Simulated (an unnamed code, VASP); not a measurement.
## Cr2SbP in two plane-wave programs

Aim: how closely do two programs agree when they are given the same cell, functional and k mesh? The cell is invented: As first built, before any earlier steps moved the atoms (in the runner's words): it takes the Cr2SbAs structure with some of its atoms replaced by other elements, volume scaled by an estimate. It may not be a known or stable phase. The cell is taken from a series of VASP runs on this material, whose earlier steps may have relaxed, scaled or displaced it; both programs get it as it stands.

Method: plane waves, with VASP 6.6.1 beside it; relaxation of cell and atoms at r2SCAN with D3(BJ), DFT+U, in the unnamed code.

### Step 1. The starting structure

The structure is hexagonal, space group P-6m2 (No. 187). The conventional cell has a = 3.591 Å, b = 3.591 Å, c = 7.035 Å, α = 90.00°, β = 90.00°, γ = 120.00°. Nearest to Sb lie 6 Cr at 2.90 Å. Nearest to Cr lie 3 P at 2.55 Å and 3 Sb at 2.90 Å. Nearest to P lie 6 Cr at 2.55 Å. As first built, before any earlier steps moved the atoms (in the runner's words): sites of the Cr2SbAs structure (space group 187) filled with other elements, volume scaled by an estimate. Farther neighbours are not listed.

### Step 2. The unnamed code: relaxation of cell and atoms, r2SCAN with D3(BJ), DFT+U

The unnamed code runs on its default PAW (the set named soft_2) files.

The relaxed volume is the usual yardstick between codes: its relative difference is about their pressure difference at one cell divided by the bulk modulus.

The input, input.yaml:

```yaml
crystal:
  lattice:
    - [3.5905188203, -3.6e-08, 0.0]
    - [-1.7952589682, 3.1094800316, 0.0]
    - [0.0, 0.0, 7.0353571317]
  atoms:
    - { symbol: Sb, position: [0.0, 0.0, 0.0] }
    - { symbol: Cr, position: [0.66666667, 0.33333333, 0.7115475594], spin: 3.0 }
    - { symbol: Cr, position: [0.66666667, 0.33333333, 0.2884524406], spin: 3.0 }
    - { symbol: P, position: [0.33333333, 0.66666667, 0.5] }
hamiltonian:
  xc: r2scan
  pseudopotentials: { kind: paw }
  dispersion: d3bj
  hubbard: { sites: [{ species: Cr, l: d, u_eff: 6.2 }] }
magnetization:
  spin_polarized: true
kpoints:
  mp_grid: { grid: [7, 7, 3] }
scf:
  occupations: { method: fermi_dirac, width: 0.05 }
relax:
  f_tol: 0.01
  max_steps: 60
  cell: { stress_tol: 0.05 }
output:
  forces: true
  stress: true
  write_density: true
  write_potential: true
  elf: true
  volumetric_format: npy
```

Command:

```bash
dft run input.yaml --threads 4 --pin off --max-ram 9216MiB --backend cpu --events-out ev --progress --plain --runs-dir out
```

Numbers of over 12 decimals in the logs are rounded to 6 here.

What it wrote:

```text
Warning: the atoms were moved onto the symmetric positions of the space group found under crystal.symmetry.tolerance 1.0e-5 (fractional; no operation is sought that the atoms, as they stand in a round, miss by more than twice it, and no atom is moved by as much as it), and the run uses the moved positions. Before a round's move an operation carried an atom to 4.49e-8 Å from where it should land, the largest such dist [...]
Warning: the engine holds no damping parameters fitted to this dispersion correction and functional, so the run takes those fitted to r2scan beside the three-body term, which d3bj leaves out (hamiltonian.dispersion, under Limitations)
Sb: projections on atomic orbitals take those of the free atom [Kr] 4d10 5s2 5p3, of charge +0.00 (hamiltonian.pseudopotentials.projection_atoms); the dataset's partial waves leave at most 3.6e-6 of an orbital's norm unspanned inside its sphere
Cr: projections on atomic orbitals take those of the free atom [Ne] 3s2 3p6 3d5 4s1, of charge +0.00 (hamiltonian.pseudopotentials.projection_atoms); the dataset's partial waves leave at most 7.0e-7 of an orbital's norm unspanned inside its sphere
P: projections on atomic orbitals take those of the free atom [Ne] 3s2 3p3, of charge +0.00 (hamiltonian.pseudopotentials.projection_atoms); the dataset's partial waves leave at most 1.0e-7 of an orbital's norm unspanned inside its sphere
Engine: dft, x86_64-unknown-linux-gnu
Pseudopotentials: kind: paw
Pseudopotential: Sb, paw, valence charge 15, recommended cutoff 500 eV (meta_gga), Sb.paw
Pseudopotential: Cr, paw, valence charge 14, recommended cutoff 500 eV (meta_gga), Cr.paw
Pseudopotential: P, paw, valence charge 5, recommended cutoff 500 eV (meta_gga), P.paw
Functional definition: r2SCAN
  parameter k0 = 0.174
  parameter k1 = 0.065
  parameter a1 = 4.9479
  exchange = r2scan_x(k0 = k0, k1 = k1, a1 = a1)
  correlation = r2scan_c
Crystal: 4 atoms, lattice volume = 78.547 Å³
Basis set: ecut = 500 eV, 2041 PW (Γ), exchange–correlation on 108×108×216 points (64 copies of the dense FFT grid, shifted against one another)
Bands: 33, of which v1, the nominal top of the filled ones, is band 24 counted from 1 (23 counted from 0)
Symmetry: 12 space group operations
Space group: P-6m2 (ITA 187), of the structure as read, at distance tolerance 4.3e-5 Å
Magnetic group: BNS 187.209 (UNI 1439), of the structure as read, at distance tolerance 4.3e-5 Å
k-points: 16 of 147 (time reversal used)
Non-local potential: Sb, projectors of the file, l = 0: 2, l = 1: 2, l = 2: 2, l = 3: 2
Non-local potential: Cr, projectors of the file, l = 0: 3, l = 1: 2, l = 2: 3, l = 3: 1
Non-local potential: P, projectors of the file, l = 0: 2, l = 1: 2, l = 2: 2
PAW form: soft (Blöchl's): semilocal exchange-correlation on the pseudo side does not see the compensation charge
PAW frozen core: Sb, regenerated for the run's functional (the file was generated under x = pbe(κ = 0.804, μ = 0.219515), c = pbe(β = 0.066725))
PAW frozen core: Cr, regenerated for the run's functional (the file was generated under x = pbe(κ = 0.804, μ = 0.219515), c = pbe(β = 0.066725))
PAW frozen core: P, regenerated for the run's functional (the file was generated under x = pbe(κ = 0.804, μ = 0.219515), c = pbe(β = 0.066725))
PAW one-centre angular grid: Sb, 590 points (default); XC on 160 Gauss nodes
PAW one-centre angular grid: Cr, 590 points (default); XC on 160 Gauss nodes
PAW one-centre angular grid: P, 302 points (default); XC on 160 Gauss nodes
Initial density: superposition of atomic densities (chi_scale 0.1, normalization cell)
Starting moments: Σ|m| = 6 μB on 2 of 4 sites
Initial wavefunctions: pseudopotential atomic-orbital guess
Functional: x = r2scan, c = r2scan; τ floored in thin density (d = 2e-4 eV/Å³)
SCF iter   1: F=—  HF=-14019.358075 eV  |F-HF|=—  |Δ(HF+E_count)|=         —  Δρ=8.56e-2 (↑1.86e-2 ↓8.56e-2)  dr2=8.44e0  dr2_τ=7.91e-2  dr2_m=1.39e0  M=7.267 μB ∫|m|=8.034 μB  β_m=1.00  ethr=3.10e-3  ⟨swp⟩=6.4  Hψ=4429  notcnv=0
preconditioner: auto → Kerker (q_TF=auto, 2.513 Å⁻¹)  [metal: Δε(μ)=0.092 eV  Ē_g=8.657 eV  σ=0.050 eV  W_gap=0.41  n_scr=22 (ndim 8)  ℏωp=19.7 eV  f_vac=0.000  D(μ)=2.04/eV (n_scr^D=10)]
spin=Collinear: Kerker preconditioning applied to the charge; magnetization (m = ρ↑ − ρ↓) channel mixes plain (no charge-response kernel on spin).
SCF iter   2: F=—  HF=-14019.418602 eV  |F-HF|=—  |Δ(HF+E_count)|=   6.05e-2  Δρ=3.35e-2 (↑1.71e-2 ↓3.35e-2)  dr2=1.78e0  dr2_τ=1.29e-2  dr2_m=3.28e-1  M=7.306 μB ∫|m|=8.909 μB  β_m=1.00  ethr=3.10e-3  ⟨swp⟩=3.1  Hψ=2264  notcnv=0  defer=29  κ⁻¹=1.0e0(r=1)
SCF iter   3: F=—  HF=-14019.769174 eV  |F-HF|=—  |Δ(HF+E_count)|=   3.51e-1  Δρ=1.50e-2 (↑1.50e-2 ↓1.24e-2)  dr2=6.07e-1  dr2_τ=5.24e-3  dr2_m=7.05e-2  M=7.306 μB ∫|m|=9.330 μB  β_m=1.00  ethr=3.10e-3  ⟨swp⟩=2.0  Hψ=1424  notcnv=0  defer=33  κ⁻¹=1.4e-2(r=2)
SCF iter   4: F=—  HF=-14020.096630 eV  |F-HF|=—  |Δ(HF+E_count)|=   3.27e-1  Δρ=3.63e-3 (↑3.63e-3 ↓3.63e-3)  dr2=4.97e-2  dr2_τ=1.18e-3  dr2_m=4.07e-3  M=7.306 μB ∫|m|=9.447 μB  β_m=1.00  ethr=1.26e-3  ⟨swp⟩=3.6  Hψ=2040  notcnv=0  defer=36  κ⁻¹=1.7e-4(r=3)
[...]
SCF iter  12: F=-14020.819412 eV  HF=-14020.819435 eV  |F-HF|=2.26e-5  |Δ(HF+E_count)|=   7.38e-5  Δρ=9.69e-5 (↑9.69e-5 ↓9.33e-5)  dr2=7.82e-5  dr2_τ=3.69e-7  dr2_m=4.27e-7  M=7.330 μB ∫|m|=10.029 μB  β_m=1.20  ethr=7.53e-7  ⟨swp⟩=2.0  Hψ=1305  notcnv=0  defer=67  κ⁻¹=8.8e-4(r=5)
SCF iter  13: F=-14020.819443 eV  HF=-14020.819453 eV  |F-HF|=9.75e-6  |Δ(HF+E_count)|=   1.83e-5  Δρ=9.12e-5 (↑9.12e-5 ↓6.51e-5)  dr2=2.65e-5  dr2_τ=3.30e-7  dr2_m=1.30e-6  M=7.329 μB ∫|m|=10.028 μB  β_m=1.20  ethr=1.63e-7  ⟨swp⟩=2.1  Hψ=1328  notcnv=0  defer=67  κ⁻¹=2.9e-4(r=6)
SCF iter  14: F=-14020.819456 eV  HF=-14020.819455 eV  |F-HF|=4.18e-7  |Δ(HF+E_count)|=   1.85e-6  Δρ=3.79e-5 (↑3.79e-5 ↓3.59e-5)  dr2=4.44e-6  dr2_τ=8.86e-8  dr2_m=7.91e-8  M=7.330 μB ∫|m|=10.026 μB  β_m=1.20  ethr=5.53e-8  ⟨swp⟩=2.2  Hψ=1365  notcnv=0  defer=67  κ⁻¹=7.1e-5(r=7)
SCF iter  15: F=-14020.819457 eV  HF=-14020.819456 eV  |F-HF|=6.56e-7  |Δ(HF+E_count)|=   8.27e-7  Δρ=2.62e-5 (↑2.62e-5 ↓1.92e-5)  dr2=1.77e-6  dr2_τ=2.56e-8  dr2_m=3.19e-8  M=7.330 μB ∫|m|=10.026 μB  β_m=1.20  ethr=9.26e-9  ⟨swp⟩=2.0  Hψ=1313  notcnv=0  defer=67  κ⁻¹=3.7e-5(r=8)
SCF iter  16: F=-14020.819457 eV  HF=-14020.819457 eV  |F-HF|=1.38e-7  |Δ(HF+E_count)|=   1.01e-6  Δρ=1.69e-5 (↑1.69e-5 ↓8.74e-6)  dr2=3.47e-7  dr2_τ=9.79e-9  dr2_m=3.90e-8  M=7.330 μB ∫|m|=10.027 μB  β_m=1.20  ethr=3.69e-9  ⟨swp⟩=2.0  Hψ=1532  notcnv=0  defer=67  κ⁻¹=9.6e-6(r=8)
SCF iter  17: F=-14020.819457 eV  HF=-14020.819457 eV  |F-HF|=1.83e-8  |Δ(HF+E_count)|=   2.02e-7  Δρ=8.97e-6 (↑8.97e-6 ↓6.02e-6)  dr2=1.23e-7  dr2_τ=3.51e-9  dr2_m=4.44e-9  M=7.330 μB ∫|m|=10.027 μB  β_m=1.20  ethr=7.23e-10  ⟨swp⟩=2.0  Hψ=1378  notcnv=0  defer=67  κ⁻¹=9.7e-6(r=8)
SCF iter  18: F=-14020.819457 eV  HF=-14020.819457 eV  |F-HF|=1.16e-8  |Δ(HF+E_count)|=   1.23e-9  Δρ=2.90e-6 (↑2.90e-6 ↓2.88e-6)  dr2=1.92e-8  dr2_τ=7.16e-10  dr2_m=6.16e-10  M=7.330 μB ∫|m|=10.027 μB  ethr=2.08e-10  ⟨swp⟩=2.5  Hψ=1977  notcnv=0
SCF 1 converged in 18 iterations: F = -14020.819457 eV  dr2 = 1.92e-8
a single-point calculation of the run's input, under the relaxation's own `scf.mixing.negative_modes` where the relaxation goes by `scf.lower_state_search: light` itself or types `scf.max_iter`, was made at the relaxed geometry, from the atoms, in 18 SCF iterations in all. It converged +0.0 meV from the relaxation's final energy, with moments (-0.32, 3.86, 3.86, -0.70 Bohr magnetons, atom by atom), which does not count as lower, and the relaxation's result stands. No further magnetic order was relaxed to its end, and one can end lower (see `relax.adjacent_minimum`). Of the state that the single point found these notices stand: [rest of the remark cut]
SCF converged after 10 iterations
Stability not checked: this state was not tested for a lower state beside it, because the mixer in use, unlike msr1, does not test its closes by its own steps (another_mixer; see scf.mixing.algorithm and scf.lower_state_search)
Magnetization: 7.3295 μB (27.6648 up, 20.3352 down)
Absolute magnetization: 10.0303 μB (∫|ρ↑−ρ↓|, with the PAW one-centre terms)
Spin contamination: 1.3017 ħ² per cell (⟨S²⟩ above its minimum at these occupations)
Per-site moments (μB) at R_I (Å): [(-0.324797, 1.249117), (3.863351, 1.053662), (3.863351, 1.053662), (-0.701939, 1.053662)]
Free energy (F): -14020.819457 eV
Harris-Foulkes:  -14020.819457 eV  (|F-HF|=6.55e-11)
Internal energy: -14020.809372 eV  (E = F + TS)
E sigma→0 (E₀):  -14020.814415 eV
Entropy (-TS):   -0.010085 eV (-2.521 meV/atom)
Fermi energy:    10.082128 eV
--- Per-component energies (eV) ---
  E_band       = -700.346467
  E_kinetic    = 965.091133
  E_local      = -5122.388589  (includes V_loc(G=0)·N_el)
  E_nonlocal   = 574.086448
  E_hartree    = 2234.181520
  E_xc         = -456.705718
  E_vxc        = -562.365387  (∫ρ·V_xc dr)
  E_hubbard    = 3.163308  (on-site DFT+U / exact-exchange correction)
  E_vhub       = -24.088414  (the Hubbard potential's part of the band-sum identity)
  E_paw        = -7599.927017  (= ΣΔE_a)
  E_vpaw       = -1034.502124  (= ΣTr[D̂ρ^β])
  E_aug_tail   = 0.000464  (compensation charges beyond the density's cutoff)
  E_vtau       = 35.457146  (kinetic-family band-sum trace: ∫τ·v_τ [+ j·A + Jᵃ·Aᵃ] dr)
  E_ewald      = -4617.231888
  E_disp       = -0.949574  (pairwise vdW)
  E_core_change = -0.129460  (= ΣΔE_core)
  E_smearing   = -0.010085  (= −TS)
  E_closure    = 0.000000  (closes the sum)
  Σ components = -14020.819457   (vs F -14020.819457, Δ=0.00e0)
--- Forces (eV/Å), atoms counted from 1 ---
  atom   1  Sb    -0.00000000    -0.00000000    -0.00000000
  atom   2  Cr    -0.00000000    -0.00000000     0.00078107
  atom   3  Cr    -0.00000000    -0.00000000    -0.00078107
  atom   4  P     -0.00000000    -0.00000000     0.00000000
  max |Σ_I F_I| component: 1.12e-16 eV/Å
--- Stress (GPa, compression-positive) ---
       -0.031887       0.000000       0.000000
        0.000000      -0.031887       0.000000
        0.000000       0.000000      -0.015783
  P = ⅓ Tr σ = -0.0265 GPa (-0.265 kbar)
--- Band table (eV; the first three rows and the last of 32) ---
  k-point 0 ↑: bands = [... 20 lower, 6.3593, 6.5799, 6.5799, 6.8330, 7.5126, 7.5126, 10.3864, 13.0407, ... 5 higher]
  k-point 1 ↑: bands = [... 20 lower, 6.3357, 6.6217, 6.6217, 6.7164, 7.4361, 7.4361, 9.3783, 13.2677, ... 5 higher]
  k-point 2 ↑: bands = [... 20 lower, 6.4876, 6.5190, 6.6176, 6.7187, 7.4726, 7.4959, 10.8427, 11.4577, ... 5 higher]
  k-point 15 ↓: bands = [... 20 lower, 8.9044, 14.1116, 14.6241, 15.2958, 16.3965, 16.7071, 16.9830, 17.5232, ... 5 higher]
--- Relaxed structure (5 steps of the walk, 5 accepted, 1 SCFs on fresh bases) ---
  F+E_penalty+E_count = -14020.81945715 eV   max|allowed force component| = 7.811e-4 eV/Å   (the final SCF, on the basis selected at the relaxed cell)
  cell:  # Å, volume = 82.2131 Å³
    - [3.566231, -2.7131218653852036e-7, 3.601665215334694e-18]
    - [-1.783115, 3.088447, -1.8008323703694807e-18]
    - [7.057198236276638e-18, 0, 7.464341]
  atoms:
    - { symbol: Sb, position: [1.8503717111551795e-17, -9.25185850407711e-18, -6.154673238766601e-19] }
    - { symbol: Cr, position: [0.666667, 0.333333, 0.702524] }
    - { symbol: Cr, position: [0.666667, 0.333333, 0.297476] }
    - { symbol: P, position: [0.333333, 0.666667, 0.5] }
```

It took 40 s on 4 threads of Intel Xeon Platinum 8375C at 2.90GHz (Ice Lake), shared host; peak memory 0.76 GiB.

[end of part 1 of 2]

[Lines on the potential files, build, host, timing and source positions are cut from VASP's logs without a mark.]

[Logs are printed without paths, hosts, clocks, repeated set-up lines and the standing remarks that a program may print on its own settings, such as how far it seeks lower states.]

[Hosts, paths, dates, database ids (printed as entryN), source tags and the programs' standing remarks are cut or masked in the printed files.]
